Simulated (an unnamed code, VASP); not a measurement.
# Cross-check of HfS2 between VASP and the unnamed code, part 2 of 2

Aim: how closely do two programs agree when they are given the same cell, functional and k mesh? The cell is taken from a series of runs on this material, whose earlier steps may have relaxed, scaled, displaced or heated it; both programs get it as it stands.

VASP 6.6.1 and the unnamed code.

So far: Starting point; the unnamed code: zone-centre phonons, PBE with D3(BJ).

### 3. VASP: zone-centre phonons, PBE with D3(BJ)

Level of this step: PBE with D3(BJ); plane waves and PAW (S, Hf_pv) (VASP).

The same cell, functional and mesh now go to VASP, with its own data sets.

Lines of VASP's logs that name or quote its potential files are left out.

INCAR

```
SYSTEM = HfS2
PREC = Accurate
ENCUT = 500
EDIFF = 1E-08
NELM = 120
ISMEAR = 0
SIGMA = 0.01
LREAL = .FALSE.
ALGO = Normal
GGA = PE
IVDW = 12
NBANDS = 17
LASPH = .TRUE.
LORBIT = 11
LWAVE = .FALSE.
LCHARG = .FALSE.
ISIF = 2
IBRION = 6
NFREE = 2
POTIM = 0.015
NSW = 1
GGA_COMPAT = .FALSE.
EFERMI = MIDGAP
KPAR = 2
```

POSCAR

```
HfS2
1.0
    3.6417336119      0.0000000000      0.0000000000
   -1.8208668059      3.1538338217      0.0000000000
    0.0000000000      0.0000000000      5.7459930788
S Hf
2 1
Direct
    0.6666666667      0.3333333333      0.7493635993
    0.3333333333      0.6666666667      0.2506364007
    0.0000000000      0.0000000000      0.0000000000
```

KPOINTS

```
Automatic mesh
0
Gamma
12 12 8
0 0 0
```

PAW data sets: S and Hf_pv (PBE family, release 64).

Run with:

```
$ mpirun -np 2 vasp_std
```

Numbers of over 12 decimals in the logs are rounded to 6 here.

Output:

```text
[banner, memory and clock lines left out]
running    2 mpi-ranks, on    1 nodes
 distrk:  each k-point on    1 cores,    2 groups
 distr:  one band on    1 cores,    1 groups

 POSCAR found type information on POSCAR S Hf
 POSCAR found :  2 types and       3 ions
 LDA part: xc-table for (Slater+PW92), standard interpolation
 POSCAR, INCAR and KPOINTS ok, starting setup
 FFT: planning ... GRIDC
 FFT: planning ... GRID_SOFT
 FFT: planning ... GRID
 WAVECAR not read
 entering main loop
       N       E                     dE             d eps       ncg     rms          rms(c)
DAV:   1     0.901744001289E+02    0.90174E+02   -0.10786E+04  4454   0.112E+03
DAV:   2    -0.194709487579E+02   -0.10965E+03   -0.10692E+03  5886   0.237E+02
DAV:   3    -0.246406421856E+02   -0.51697E+01   -0.51552E+01  5999   0.456E+01
DAV:   4    -0.247017547792E+02   -0.61113E-01   -0.61083E-01  6219   0.574E+00
DAV:   5    -0.247029705455E+02   -0.12158E-02   -0.12156E-02  6344   0.752E-01    0.486E+01
DAV:   6    -0.229689115008E+02    0.17341E+01   -0.48646E+00  5140   0.106E+01    0.364E+01
DAV:   7    -0.229270668928E+02    0.41845E-01   -0.15990E+00  6078   0.733E+00    0.385E+00
DAV:   8    -0.228760047435E+02    0.51062E-01   -0.24550E-01  5359   0.282E+00    0.170E+00
DAV:   9    -0.228726615347E+02    0.33432E-02   -0.25616E-02  5890   0.963E-01    0.687E-01
DAV:  10    -0.228727877680E+02   -0.12623E-03   -0.30752E-03  5586   0.297E-01    0.333E-01
DAV:  11    -0.228728456958E+02   -0.57928E-04   -0.10459E-04  5862   0.749E-02    0.170E-01
DAV:  12    -0.228728429086E+02    0.27872E-05   -0.24635E-05  5512   0.267E-02    0.245E-02
DAV:  13    -0.228728447631E+02   -0.18545E-05   -0.50662E-06  5757   0.129E-02    0.578E-03
DAV:  14    -0.228728448824E+02   -0.11934E-06   -0.56594E-07  5921   0.456E-03    0.359E-03
DAV:  15    -0.228728449301E+02   -0.47719E-07   -0.16358E-08  5335   0.725E-04    0.187E-03
DAV:  16    -0.228728449654E+02   -0.35255E-07   -0.24803E-08  5036   0.858E-04    0.415E-04
DAV:  17    -0.228728449625E+02    0.28385E-08   -0.43181E-10  3097   0.129E-04
   1 F= -.23877817E+02 E0= -.23877817E+02  d E =0.000000E+00
[... from here on, the cycles between the ionic steps are left out ...]
   2 F= -.23877278E+02 E0= -.23877278E+02  d E =0.000000E+00
   3 F= -.23877278E+02 E0= -.23877278E+02  d E =0.000000E+00
   4 F= -.23877697E+02 E0= -.23877697E+02  d E =0.000000E+00
   5 F= -.23875668E+02 E0= -.23875668E+02  d E =0.000000E+00
   6 F= -.23877400E+02 E0= -.23877400E+02  d E =0.000000E+00
   7 F= -.23877400E+02 E0= -.23877400E+02  d E =0.000000E+00
   8 F= -.23876089E+02 E0= -.23876089E+02  d E =0.000000E+00
 Finite differences progress:
  Degree of freedom:   4/  4
  Displacement:        1/  2
  Total:               7/  8
 bond charge predicted
       N       E                     dE             d eps       ncg     rms          rms(c)
DAV:   1    -0.228584040056E+02    0.12712E-01   -0.25782E+00  4462   0.124E+01    0.932E-01
DAV:   2    -0.228711763267E+02   -0.12772E-01   -0.14983E-01  5393   0.266E+00    0.411E-01
DAV:   3    -0.228712184765E+02   -0.42150E-04   -0.22335E-03  5962   0.391E-01    0.233E-01
DAV:   4    -0.228711252706E+02    0.93206E-04   -0.30530E-04  6232   0.102E-01    0.131E-01
DAV:   5    -0.228711130116E+02    0.12259E-04   -0.10917E-04  5629   0.734E-02    0.691E-02
DAV:   6    -0.228711149104E+02   -0.18988E-05   -0.90740E-06  6071   0.218E-02    0.397E-02
DAV:   7    -0.228711159898E+02   -0.10794E-05   -0.10848E-05  4840   0.169E-02    0.169E-02
DAV:   8    -0.228711155737E+02    0.41602E-06   -0.15044E-06  4885   0.696E-03    0.846E-03
DAV:   9    -0.228711155868E+02   -0.13063E-07   -0.39599E-07  5520   0.325E-03    0.270E-03
DAV:  10    -0.228711155958E+02   -0.89706E-08   -0.12385E-08  4233   0.701E-04
   9 F= -.23876089E+02 E0= -.23876089E+02  d E =0.000000E+00
 Finite differences progress:
  Degree of freedom:   4/  4
  Displacement:        2/  2
  Total:               8/  8
```

Parts of OUTCAR (step 3):

```text
ion  position               nearest neighbor table
   1  0.667  0.333  0.749-   3 2.55   3 2.55   3 2.55
   2  0.333  0.667  0.251-   3 2.55   3 2.55   3 2.55
   3  0.000  0.000  0.000-   1 2.55   2 2.55   2 2.55   1 2.55   1 2.55   2 2.55

  LATTYP: Found a hexagonal cell.
 ALAT       =     3.6417336119
 C/A-ratio  =     1.5778180645

 Subroutine GETGRP returns: Found 12 space group operations
 (whereof 12 operations were pure point group operations)

The static configuration has the point symmetry D_3d.

 Found    131 irreducible k-points:

   k-points           NKPTS =    131   k-points in BZ     NKDIM =    131   number of bands    NBANDS=     17

   dimension x,y,z NGX =    28 NGY =   28 NGZ =   42
   dimension x,y,z NGXF=    56 NGYF=   56 NGZF=   84

   ENCUT  =  500.0 eV  36.75 Ry    6.06 a.u.   6.64  6.64 10.48*2*pi/ulx,y,z

   NELECT =      22.0000    total number of electrons

 k-points in reciprocal lattice and weights: Automatic mesh
   0.00000000  0.00000000  0.00000000       0.001
   0.08333333  0.00000000  0.00000000       0.005
   0.16666667  0.00000000  0.00000000       0.005
   0.25000000  0.00000000  0.00000000       0.005
   0.33333333  0.00000000  0.00000000       0.005
   0.41666667  0.00000000  0.00000000       0.005
   0.50000000  0.00000000  0.00000000       0.003
   0.08333333  0.08333333  0.00000000       0.005
   0.16666667  0.08333333  0.00000000       0.010
[...]
0.33333333  0.25000000  0.50000000       0.010
   0.33333333  0.33333333  0.50000000       0.002

 Edisp (eV)   -1.00497

 average (electrostatic) potential at core
       1 -87.0810       2 -87.0133       3 -39.1238

 E-fermi :   4.0756

 k-point     1 :       0.0000    0.0000    0.0000
  band No.  band energies     occupation
    ...
      7       0.6508      2.00000
      8       0.6508      2.00000
      9       3.3556      2.00000
     10       3.3556      2.00000
     11       3.6108      2.00000
     12       5.4206      0.00000
     13       5.4206      0.00000
     14       6.0603      0.00000
     15       8.7681      0.00000
     16       8.7681      0.00000
    ...

 k-point     2 :       0.0833    0.0000    0.0000
  band No.  band energies     occupation
    ...
      7       0.5673      2.00000
      8       0.6939      2.00000
      9       2.8292      2.00000
     10       3.1509      2.00000
     11       3.5969      2.00000
     12       5.4516      0.00000
     13       5.6613      0.00000
     14       6.1824      0.00000
     15       8.4626      0.00000
     16       8.7584      0.00000
    ...

 k-point     3 :       0.1667    0.0000    0.0000
  band No.  band energies     occupation
    ...
      7       0.3946      2.00000
      8       0.8046      2.00000
      9       1.7843      2.00000
     10       2.7492      2.00000
     11       3.4267      2.00000
     12       5.3056      0.00000
     13       6.1474      0.00000
     14       6.5032      0.00000
     15       8.4965      0.00000
     16       8.8155      0.00000
    ...

 Edisp (eV)   -1.00497

  Total      -0.92264    -0.92264    -0.21511    -0.00000     0.00000     0.00000
  in kB     -22.39899   -22.39899    -5.22238    -0.00000     0.00000     0.00000
  external pressure =      -16.67 kB  Pullay stress =        0.00 kB

  energy-cutoff  :      500.00
  volume of cell :       66.00
      direct lattice vectors                 reciprocal lattice vectors
     3.641733612  0.000000000  0.000000000     0.274594494  0.158537205  0.000000000
    -1.820866806  3.153833822  0.000000000     0.000000000  0.317074411  0.000000000
     0.000000000  0.000000000  5.745993079     0.000000000  0.000000000  0.174034320

 POSITION                                       TOTAL-FORCE (eV/Angst)
 -----------------------------------------------------------------------------------
      1.82087      1.05128      4.30584        -0.000000      0.000000     -0.048405
     -0.00000      2.10256      1.44016         0.000000      0.000000     -0.182068
      0.00000      0.00000     -0.01500         0.000000     -0.000000      0.230474
 -----------------------------------------------------------------------------------
    total drift:                                0.000001      0.000000      0.000148

  FREE ENERGIE OF THE ION-ELECTRON SYSTEM (eV)
  ---------------------------------------------------
  free  energy   TOTEN  =       -23.8760894431 eV

  energy  without entropy=      -23.8760894431  energy(sigma->0) =      -23.87608944

 Eigenvectors and eigenvalues of the dynamical matrix
 ----------------------------------------------------

   1 f  =    9.760585 THz    61.327561 2PiTHz  325.578054 cm-1    40.366516 meV
             X         Y         Z           dx          dy          dz
      1.820867  1.051278  4.305838    -0.000000   -0.000000   -0.707107
     -0.000000  2.102556  1.440155    -0.000000   -0.000000    0.707107
      0.000000  0.000000  0.000000    -0.000000   -0.000000   -0.000000

   2 f  =    8.918392 THz    56.035913 2PiTHz  297.485551 cm-1    36.883491 meV
             X         Y         Z           dx          dy          dz
      1.820867  1.051278  4.305838    -0.000000    0.000000   -0.606443
     -0.000000  2.102556  1.440155    -0.000000    0.000000   -0.606443
      0.000000  0.000000  0.000000    -0.000000   -0.000000    0.514251

   3 f  =    7.667324 THz    48.175216 2PiTHz  255.754392 cm-1    31.709489 meV
             X         Y         Z           dx          dy          dz
      1.820867  1.051278  4.305838    -0.589103   -0.391098   -0.000000
     -0.000000  2.102556  1.440155     0.589103    0.391098    0.000000
      0.000000  0.000000  0.000000    -0.000000    0.000000    0.000000

   4 f  =    7.667324 THz    48.175216 2PiTHz  255.754392 cm-1    31.709489 meV
             X         Y         Z           dx          dy          dz
      1.820867  1.051278  4.305838    -0.391098    0.589103    0.000000
     -0.000000  2.102556  1.440155     0.391098   -0.589103   -0.000000
      0.000000  0.000000  0.000000    -0.000000   -0.000000    0.000000

   5 f  =    4.392776 THz    27.600624 2PiTHz  146.527226 cm-1    18.167052 meV
             X         Y         Z           dx          dy          dz
      1.820867  1.051278  4.305838    -0.505335   -0.335503    0.000000
     -0.000000  2.102556  1.440155    -0.505335   -0.335503    0.000000
      0.000000  0.000000  0.000000     0.428178    0.284277    0.000000

   6 f  =    4.392776 THz    27.600624 2PiTHz  146.527226 cm-1    18.167052 meV
             X         Y         Z           dx          dy          dz
      1.820867  1.051278  4.305838    -0.335503    0.505335   -0.000000
     -0.000000  2.102556  1.440155    -0.335503    0.505335    0.000000
      0.000000  0.000000  0.000000     0.284277   -0.428178   -0.000000

   7 f/i=    0.000895 THz     0.005622 2PiTHz    0.029849 cm-1     0.003701 meV
             X         Y         Z           dx          dy          dz
      1.820867  1.051278  4.305838    -0.073535   -0.355903   -0.000000
     -0.000000  2.102556  1.440155    -0.073535   -0.355903   -0.000000
      0.000000  0.000000  0.000000    -0.173573   -0.840073   -0.000000

   8 f/i=    0.000895 THz     0.005622 2PiTHz    0.029849 cm-1     0.003701 meV
             X         Y         Z           dx          dy          dz
      1.820867  1.051278  4.305838    -0.355903    0.073535    0.000000
     -0.000000  2.102556  1.440155    -0.355903    0.073535    0.000000
      0.000000  0.000000  0.000000    -0.840073    0.173573    0.000000

   9 f/i=    0.001269 THz     0.007976 2PiTHz    0.042343 cm-1     0.005250 meV
             X         Y         Z           dx          dy          dz
      1.820867  1.051278  4.305838    -0.000000   -0.000000    0.363631
     -0.000000  2.102556  1.440155    -0.000000   -0.000000    0.363631
      0.000000  0.000000  0.000000    -0.000000   -0.000000    0.857640

 ELASTIC MODULI CONTR FROM IONIC RELAXATION (kBar)
 Direction    XX          YY          ZZ          XY          YZ          ZX
 --------------------------------------------------------------------------------
 XX        -450.6637   -308.9958   -594.4810     -0.0000    222.7559      0.0000
 YY        -308.9958   -450.6637   -594.4810     -0.0000   -222.7559     -0.0000
 ZZ        -594.4810   -594.4810   -930.4369     -0.0000     -0.0000     -0.0000
 XY          -0.0000     -0.0000     -0.0000    -70.8340     -0.0000    222.7556
 YZ         222.7559   -222.7559     -0.0000     -0.0000   -700.5136     -0.0000
 ZX           0.0000     -0.0000     -0.0000    222.7556     -0.0000   -700.5122
 --------------------------------------------------------------------------------

 total charge
# of ion       s       p       d       tot
------------------------------------------
    1        1.342   2.428   0.000   3.770
    2        1.342   2.428   0.000   3.770
    3        0.309   6.520   1.429   8.258
--------------------------------------------------
tot          2.993  11.375   1.429  15.798

[... 3 further parts left out ...]
```

Harder data sets than Hf_pv exist (the GW ones), and pressures, volumes and forces can shift noticeably with them.

Levels, forces or a CONTCAR printed for this step are those of its last displaced cell, not of the structure at rest.

### 4. Comparison

Known differences besides the potentials themselves: fixed occupations in the unnamed code, narrow Gaussian smearing in VASP; the data sets hold 38 valence electrons in the unnamed code (on its PAW soft_1 files) and 22 in VASP; the cutoff is 420 eV in the unnamed code and 500 eV in VASP; the unnamed code takes the dispersion share of the force constants at frozen C6 weights, VASP differentiates the full forces; VASP uses finite displacements, the unnamed code perturbation theory. Total energies have different zeros and are not compared.

The two programs side by side:

```csv
quantity,unnamed code,VASP,difference
optical mode 1 to 2 (cm⁻¹),148.9,146.5,+1.60 %
optical mode 3 to 4 (cm⁻¹),256.6,255.8,+0.35 %
optical mode 5 (cm⁻¹),297.2,297.5,-0.08 %
optical mode 6 (cm⁻¹),325.6,325.6,+0.02 %
```

Modes are paired by rising frequency, not by their patterns, so a pair may set unlike modes beside each other; they are those without the splitting of longitudinal modes.

### 5. What came out

```
r.m.s. difference of the optical zone-centre modes, each program's sorted by frequency (zone-centre phonons, PBE with D3(BJ)) : 1.5 cm⁻¹
difference in optical mode 1 to 2 (zone-centre phonons, PBE with D3(BJ))                                                      : +1.6 %
```

What this shows: The r.m.s. difference of the optical zone-centre modes, each program's sorted by frequency is 1.5 cm⁻¹ (zone-centre phonons, PBE with D3(BJ)). The data sets hold unlike numbers of valence electrons (38 in the unnamed code and 22 in VASP), so part of the differences may come from the potentials. Among the rows given in per cent, the largest difference of the zone-centre phonons, PBE with D3(BJ) pair is in optical mode 1 to 2, +1.6 %. Such differences can come from data sets, numerical settings and the points named under the comparisons, not from the functional's error against experiment.

[Lines on the potential files, build, host, timing and source positions are cut from VASP's logs without a mark.]

[Logs are printed without paths, hosts, clocks, repeated set-up lines and the standing remarks that a program may print on its own settings, such as how far it seeks lower states.]

[Hosts, paths, dates, database ids (printed as entryN), source tags and the programs' standing remarks are cut or masked in the printed files.]

[VASP runs that did not converge can be left out without a line of their own.]
